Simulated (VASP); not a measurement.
# Li3Mg5 (I4/mmm) in VASP: further runs

Runs on Li3Mg5. Level: PBEsol. Tasks: single point.

Everything below comes from runs of VASP 6.6.1. Logs are shortened: lines on timing, memory, paths and dates and some standing lists are left out, and cuts for length are marked.

## (1) The crystal as given

It takes space group I4/mmm (No. 139, tetragonal). The conventional cell has a = 6.395 Å, b = 6.395 Å, c = 8.256 Å, α = 90.00°, β = 90.00°, γ = 90.00°. Around Li (site symmetry mmm) lie 10 Mg at 3.06 to 3.20 Å and 2 Li at 3.20 Å. Li (site symmetry 4/mmm) is surrounded by 8 Mg at 3.06 Å and 4 Li at 3.20 Å. Mg (site symmetry 2/m) is surrounded by 6 Li at 3.06 Å and 6 Mg at 3.06 to 3.20 Å. Mg (site symmetry 4/mmm) is surrounded by 8 Mg at 3.06 Å and 4 Li at 3.20 Å.

The cell comes from a database or a generator and needn't be the stable form of this composition.

## (2) Single point, PBEsol

File INCAR:

```
SYSTEM = Li3Mg5
PREC = Accurate ; ENCUT = 520
EDIFF = 1E-7 ; ISMEAR = 0
SIGMA = 0.1 ; LREAL = .FALSE.
LASPH = .TRUE. ; NELM = 100
ALGO = Fast ; ISIF = 2
LWAVE = .FALSE. ; LCHARG = .TRUE.
GGA = PS ; LELF = .TRUE.
LVHAR = .TRUE. ; NBANDS = 20
```

File KPOINTS:

```
regular mesh
0
G
  5 5 5
  0 0 0
```

File POSCAR:

```
Li3Mg5
1.0
   -3.1977450000      3.1977450000      4.1278300000
    3.1977450000     -3.1977450000      4.1278300000
    3.1977450000      3.1977450000     -4.1278300000
Li Mg
3 5
Direct
    0.5000000000      0.0000000000      0.5000000000
    0.0000000000      0.5000000000      0.5000000000
    0.5000000000      0.5000000000      0.0000000000
    0.5000000000      0.5000000000      0.5000000000
    0.0000000000      0.0000000000      0.5000000000
    0.5000000000      0.0000000000      0.0000000000
    0.0000000000      0.5000000000      0.0000000000
    0.0000000000      0.0000000000      0.0000000000
```

Potentials or basis: VASP PAW PBE potentials, release 64 (Li_sv, Mg).

Command:

```bash
$ cat potpaw_PBE.64/Li_sv/POTCAR potpaw_PBE.64/Mg/POTCAR > POTCAR
$ mpirun -np 1 vasp_std > vasp.out
```

OUTCAR:

```text
SYSTEM = Li3Mg5
   PREC = Accurate
   ENCUT = 520
   EDIFF = 1E-7
   ISMEAR = 0
   LREAL = .FALSE.
   LASPH = .TRUE.
   NELM = 100
   ISIF = 2
   GGA = PS

 ion  position               nearest neighbor table
   1  0.500  0.000  0.500-   4 3.06   5 3.06   6 3.06   7 3.06   6 3.06   4 3.06   5 3.06   7 3.06

   2  0.000  0.500  0.500-   4 3.06   5 3.06   6 3.06   7 3.06   7 3.06   5 3.06   4 3.06   6 3.06

   3  0.500  0.500  0.000-   4 3.06   5 3.06   6 3.06   7 3.06   4 3.06   6 3.06   7 3.06   5 3.06

   4  0.500  0.500  0.500-   1 3.06   2 3.06   3 3.06   8 3.06   3 3.06   1 3.06   2 3.06   8 3.06
                             6 3.20   7 3.20   7 3.20   6 3.20
   5  0.000  0.000  0.500-   1 3.06   2 3.06   3 3.06   8 3.06   8 3.06   2 3.06   1 3.06   3 3.06
                             7 3.20   7 3.20   6 3.20   6 3.20
   6  0.500  0.000  0.000-   1 3.06   2 3.06   3 3.06   8 3.06   1 3.06   3 3.06   8 3.06   2 3.06
                             4 3.20   5 3.20   5 3.20   4 3.20
   7  0.000  0.500  0.000-   1 3.06   2 3.06   3 3.06   8 3.06   2 3.06   8 3.06   3 3.06   1 3.06
                             5 3.20   5 3.20   4 3.20   4 3.20
   8  0.000  0.000  0.000-   4 3.06   5 3.06   6 3.06   7 3.06   5 3.06   7 3.06   6 3.06   4 3.06

  LATTYP: Found a body centered tetragonal cell.
 ALAT       =     6.3954900000
 C/A-ratio  =     1.2908565255

  Lattice vectors:

 A1 = (  -3.1977450000,   3.1977450000,   4.1278300000)
 A2 = (   3.1977450000,  -3.1977450000,   4.1278300000)
 A3 = (   3.1977450000,   3.1977450000,  -4.1278300000)

Analysis of symmetry for initial positions (statically):
=====================================================================
 Subroutine PRICEL returns:
 Original cell was already a primitive cell.

 Routine SETGRP: Setting up the symmetry group for a
 body centered tetragonal supercell.

 Subroutine GETGRP returns: Found 16 space group operations
 (whereof 16 operations were pure point group operations)
 out of a pool of 16 trial point group operations.

The static configuration has the point symmetry D_4h.

Analysis of symmetry for dynamics (positions and initial velocities):
=====================================================================
 Subroutine PRICEL returns:
 Original cell was already a primitive cell.

 Routine SETGRP: Setting up the symmetry group for a
 body centered tetragonal supercell.

 Subroutine GETGRP returns: Found 16 space group operations
 (whereof 16 operations were pure point group operations)
 out of a pool of 16 trial point group operations.

The dynamic configuration has the point symmetry D_4h.

 Subroutine INISYM returns: Found 16 space group operations
 (whereof 16 operations are pure point group operations),
 and found     1 'primitive' translations

----------------------------------------------------------------------------------------

                                     Primitive cell

  volume of cell :     168.8377

  direct lattice vectors                    reciprocal lattice vectors
    -3.197745000  3.197745000  4.127830000     0.000000000  0.156360185  0.121129019
     3.197745000 -3.197745000  4.127830000     0.156360185  0.000000000  0.121129019
     3.197745000  3.197745000 -4.127830000     0.156360185  0.156360185  0.000000000

  length of vectors
     6.122918151  6.122918151  6.122918151     0.197789653  0.197789653  0.221126694

  position of ions in fractional coordinates (direct lattice)
     0.500000000  0.000000000  0.500000000
     0.000000000  0.500000000  0.500000000
     0.500000000  0.500000000  0.000000000
     0.500000000  0.500000000  0.500000000
     0.000000000  0.000000000  0.500000000
     0.500000000  0.000000000  0.000000000
     0.000000000  0.500000000  0.000000000
     0.000000000  0.000000000  0.000000000

  ion indices of the primitive-cell ions
   primitive index   ion index
                 1           1
                 2           2
                 3           3
                 4           4
                 5           5
                 6           6
                 7           7
                 8           8

----------------------------------------------------------------------------------------

 KPOINTS: regular mesh

Automatic generation of k-mesh.
 Grid dimensions read from file:
 generate k-points for:    5    5    5

 Generating k-lattice:

  Cartesian coordinates                     Fractional coordinates (reciprocal lattice)
     0.000000000  0.031272037  0.024225804     0.200000000  0.000000000 -0.000000000
     0.031272037  0.000000000  0.024225804     0.000000000  0.200000000 -0.000000000
     0.031272037  0.031272037  0.000000000     0.000000000  0.000000000  0.200000000

  Length of vectors
     0.039557931  0.039557931  0.044225339

  Shift w.r.t. Gamma in fractional coordinates (k-lattice)
     0.000000000  0.000000000  0.000000000

 Subroutine IBZKPT returns following result:
 ===========================================

 Found     18 irreducible k-points:

 Following reciprocal coordinates:
            Coordinates               Weight
  0.000000  0.000000  0.000000      1.000000
  0.200000 -0.000000  0.000000      8.000000
  0.400000 -0.000000  0.000000      8.000000
  0.200000  0.200000  0.000000      8.000000
  0.400000  0.200000  0.000000     16.000000
 -0.400000  0.200000 -0.000000     16.000000
[... 10 lines left out ...]
 -0.400000  0.400000  0.400000      4.000000
 -0.400000 -0.400000  0.400000      2.000000
   k-points           NKPTS =     18   k-points in BZ     NKDIM =     18   number of bands    NBANDS=     20
   number of dos      NEDOS =    301   number of ions     NIONS =      8
   total plane-waves  NPLWV = 110592
   dimension x,y,z NGX =    48 NGY =   48 NGZ =   48
   dimension x,y,z NGXF=    96 NGYF=   96 NGZF=   96
   ions per type =               3   5
   NGX,Y,Z   is equivalent  to a cutoff of  13.03, 13.03, 13.03 a.u.
   NGXF,Y,Z  is equivalent  to a cutoff of  26.07, 26.07, 26.07 a.u.
 SYSTEM =  Li3Mg5
   PREC   = accura    normal or accurate (medium, high low for compatibility)
   ISTART =      0    job   : 0-new  1-cont  2-samecut
   ICHARG =      2    charge: 1-file 2-atom 10-const
   ISPIN  =      1    spin polarized calculation?
   LNONCOLLINEAR =      F non collinear calculations
   LSORBIT =      F    spin-orbit coupling
   LASPH  =      T    aspherical Exc in radial PAW
   ENCUT  =  520.0 eV  38.22 Ry    6.18 a.u.  11.38 11.38 11.38*2*pi/ulx,y,z
   NELM   =    100;   NELMIN=  2; NELMDL= -5     # of ELM steps
   EDIFF  = 0.1E-06   stopping-criterion for ELM
   LREAL  =      F    real-space projection
   EDIFFG = 0.1E-05   stopping-criterion for IOM
   NSW    =      0    number of steps for IOM
   IBRION =     -1    ionic relax: 0-MD 1-quasi-New 2-CG
   NFREE  =      0    steps in history (QN), initial steepest desc. (CG)
   ISIF   =      2    stress and relaxation
   ISYM   =      2    0-nonsym 1-usesym 2-fastsym
   POTIM  = 0.5000    time-step for ionic-motion
   TEBEG  =    0.0;   TEEND  =   0.0 temperature during run
   PSTRESS=    0.0 pullay stress
   NELECT =      19.0000    total number of electrons
   NUPDOWN=      -1.0000    fix difference up-down
   EMIN   =  10.00;   EMAX   =-10.00  energy-range for DOS
   EFERMI =   0.00;   METHOD = LEGACY
   ISMEAR =     0;   SIGMA  =   0.10  broadening in eV -4-tet -1-fermi 0-gaus
   EFERMI_NEDOS =   21; number of points for ismear=-14 and -15
   IALGO  =     68    algorithm
   IMIX   =      4    mixing-type and parameters
     AMIX     =   0.40;   BMIX     =  1.00
     AMIX_MAG =   1.60;   BMIX_MAG =  1.00
  volume/ion in A,a.u.               =      21.10       142.42
  Fermi-wavevector in a.u.,A,eV,Ry     =   0.790380  1.493603  8.499578  0.624701
  Thomas-Fermi vector in A             =   1.895710
   LORBIT       =      0    0 simple, 1 ext, 2 COOP (PROOUT), +10 PAW based schemes
   GGA     = PS    functional components
   LHFCALC =     F    Hartree Fock is set to
   AEXX    =    0.0000 exact exchange contribution
   IVDW    =     0    specifies the selected vdW correction
   LEPSILON=     F    determine dielectric tensor
   LRPA    =     F    only Hartree local field effects (RPA)
 non-spin polarized calculation
 RMM-DIIS sequential band-by-band and
 Gauss-broadening in eV      SIGMA  =   0.10
  energy-cutoff  :      520.00
  volume of cell :      168.84
 maximum number of plane-waves:      4569
 NGX is ok and might be reduce to    48
   NGX = 23   NGY = 23   NGZ = 23

 number of electron      19.0000013 magnetization

 Free energy of the ion-electron system (eV)
  ---------------------------------------------------
  ext. energy  EPLUGINS =         0.00000000
  ---------------------------------------------------
  free energy    TOTEN  =       -14.79889121 eV

  energy without entropy =      -14.79180861  energy(sigma->0) =      -14.79534991

 E-fermi :   1.9393     XC(G=0):  -8.1533

 val. band max:        1.8513489357   @ k =   0.2000   0.2000   0.2000
 cond. band min:       1.9537430508   @ k =  -0.2000   0.2000   0.2000
 fundamental gap:      0.1023941151
 Fermi energy:         1.9393185917

 k-point     1 :       0.0000    0.0000    0.0000
  band No.  band energies     occupation
      1     -43.6630      2.00000
      2     -43.6138      2.00000
      3     -43.6137      2.00000
      4      -4.0657      2.00000
      5       0.5682      2.00000
      6       0.9053      2.00000
[... 12 lines left out ...]
     19       8.8684      0.00000
     20       8.8761      0.00000

 k-point     2 :       0.2000   -0.0000    0.0000
  band No.  band energies     occupation
      1     -43.6630      2.00000
      2     -43.6138      2.00000
      3     -43.6137      2.00000
      4      -3.8565      2.00000
      5      -0.6741      2.00000
      6       0.5481      2.00000
[... 12 lines left out ...]
     19       7.1450      0.00000
     20       8.0129      0.00000

 k-point     3 :       0.4000   -0.0000    0.0000
  band No.  band energies     occupation
      1     -43.6629      2.00000
      2     -43.6138      2.00000
      3     -43.6137      2.00000
      4      -3.2541      2.00000
      5      -2.0763      2.00000
      6       0.3505      2.00000
[... 12 lines left out ...]
     19       6.6369      0.00000
     20       7.3377      0.00000

 k-point     4 :       0.2000    0.2000    0.0000
  band No.  band energies     occupation
      1     -43.6630      2.00000
      2     -43.6138      2.00000
      3     -43.6138      2.00000
      4      -3.5005      2.00000
      5      -1.1983      2.00000
      6      -0.8551      2.00000
[... 12 lines left out ...]
     19       6.7550      0.00000
     20       7.4793      0.00000

 k-point     5 :       0.4000    0.2000    0.0000
  band No.  band energies     occupation
      1     -43.6629      2.00000
      2     -43.6138      2.00000
      3     -43.6138      2.00000
      4      -2.8426      2.00000
      5      -2.2462      2.00000
      6      -0.9863      2.00000
[... 12 lines left out ...]
     19       7.3805      0.00000
     20       7.9147      0.00000
[... 215 lines left out ...]
      6      -0.4633      2.00000
[... 12 lines left out ...]
     19       6.4078      0.00000
     20       7.4857      0.00000

 k-point    16 :      -0.2000   -0.2000    0.2000
  band No.  band energies     occupation
      1     -43.6630      2.00000
      2     -43.6137      2.00000
      3     -43.6137      2.00000
      4      -3.7617      2.00000
      5      -0.1750      2.00000
      6      -0.1750      2.00000
[... 12 lines left out ...]
     19       7.3131      0.00000
     20       7.7914      0.00000

 k-point    17 :      -0.4000    0.4000    0.4000
  band No.  band energies     occupation
      1     -43.6629      2.00000
      2     -43.6138      2.00000
      3     -43.6136      2.00000
      4      -2.4064      2.00000
      5      -2.1018      2.00000
      6      -1.1717      2.00000
[... 12 lines left out ...]
     19       7.2380      0.00000
     20       7.3177      0.00000

 k-point    18 :      -0.4000   -0.4000    0.4000
  band No.  band energies     occupation
      1     -43.6630      2.00000
      2     -43.6138      2.00000
      3     -43.6136      2.00000
      4      -2.9099      2.00000
      5      -1.2820      2.00000
      6      -0.8656      2.00000
[... 12 lines left out ...]
     19       6.0923      0.00000
     20       6.7497      0.00000

------------------------ aborting loop because EDIFF is reached ----------------------------------------

  FORCE on cell =-STRESS in cart. coord.  units (eV):
  Direction    XX          YY          ZZ          XY          YZ          ZX
  --------------------------------------------------------------------------------------
  -------------------------------------------------------------------------------------
  Total       -0.4303841     -0.4303841     -0.0676128      0.0000000      0.0000000      0.0000000
  in kB       -4.0841095     -4.0841095     -0.6416084      0.0000000      0.0000000      0.0000000
  external PRESSURE =      -2.9366091 kB  Pullay stress =       0.0000000 kB

 VOLUME and BASIS-vectors are now :
 -----------------------------------------------------------------------------
  energy-cutoff  :      520.00
  volume of cell :      168.84
      direct lattice vectors                 reciprocal lattice vectors
    -3.197745000  3.197745000  4.127830000     0.000000000  0.156360185  0.121129019
     3.197745000 -3.197745000  4.127830000     0.156360185  0.000000000  0.121129019
     3.197745000  3.197745000 -4.127830000     0.156360185  0.156360185  0.000000000

 POSITION                                       TOTAL-FORCE (eV/Angst)
 -----------------------------------------------------------------------------------
      0.00000      3.19774      0.00000        -0.000000     -0.000000     -0.000000
      3.19774      0.00000      0.00000         0.000000     -0.000000     -0.000000
      0.00000      0.00000      4.12783        -0.000000      0.000000      0.000000
      1.59887      1.59887      2.06392         0.000000      0.000000      0.000000
      1.59887      1.59887     -2.06392        -0.000000     -0.000000     -0.000000
     -1.59887      1.59887      2.06392         0.000000     -0.000000     -0.000000
      1.59887     -1.59887      2.06392         0.000000     -0.000000      0.000000
      0.00000      0.00000      0.00000         0.000000     -0.000000     -0.000000
 -----------------------------------------------------------------------------------
    total drift:                               -0.000000     -0.000000      0.000000

  FREE ENERGIE OF THE ION-ELECTRON SYSTEM (eV)
  ---------------------------------------------------
  free  energy   TOTEN  =       -14.7988912128 eV

  energy  without entropy=      -14.7918086088  energy(sigma->0) =      -14.79534991
```

It took 2.7 min on 1 thread of Intel Xeon Platinum 8488C (Sapphire Rapids), shared host; peak memory 0.34 GiB.

Results:

- Free energy: -14.7989 eV
- Band gap on the k mesh: none (metal or under the smearing width)

Caveat: the cutoff is under 1.25 times the usual one of these potentials, so pressure, stress and relaxed cells hold a basis-set (Pulay) error; the PAW data sets were made with another functional, which shifts forces and pressure a little.

## (3) Single point, PBEsol

File INCAR:

```
PREC = Accurate
ENCUT = 520
EDIFF = 1E-7
ISMEAR = 0
SIGMA = 0.1
LREAL = False
LASPH = True
NELM = 100
ALGO = Normal
ISIF = 2
LWAVE = False
LCHARG = True
GGA = PS
LELF = True
LVHAR = True
NBANDS = 20
```

File KPOINTS:

```
regular mesh
0
Gamma
  5 5 5
```

POSCAR is that of step 2.

Potentials or basis: VASP PAW PBE potentials, release 64 (Li_sv, Mg).

Command:

```bash
$ cat potpaw_PBE.64/Li_sv/POTCAR potpaw_PBE.64/Mg/POTCAR > POTCAR
$ mpirun -np 1 vasp_std > vasp.out
```

Wall time 60 s (1 thread of Intel Xeon Platinum 8488C (Sapphire Rapids), shared host); peak memory 0.33 GiB.

Results (log left out):

```
Free energy            : -14.7989 eV
Band gap on the k mesh : none (metal or under the smearing width)
```

Levels at points of the mesh, in eV from the Fermi level:
```csv
k point,band 7,band 8,band 9,band 10,band 11,band 12
"(0.00, 0.00, 0.00)",-0.93,-0.93,-0.55,-0.55,0.17,0.17
```

Caveat: the cutoff is under 1.25 times the usual one of these potentials, so pressure, stress and relaxed cells hold a basis-set (Pulay) error; the PAW data sets were made with another functional, which shifts forces and pressure a little.
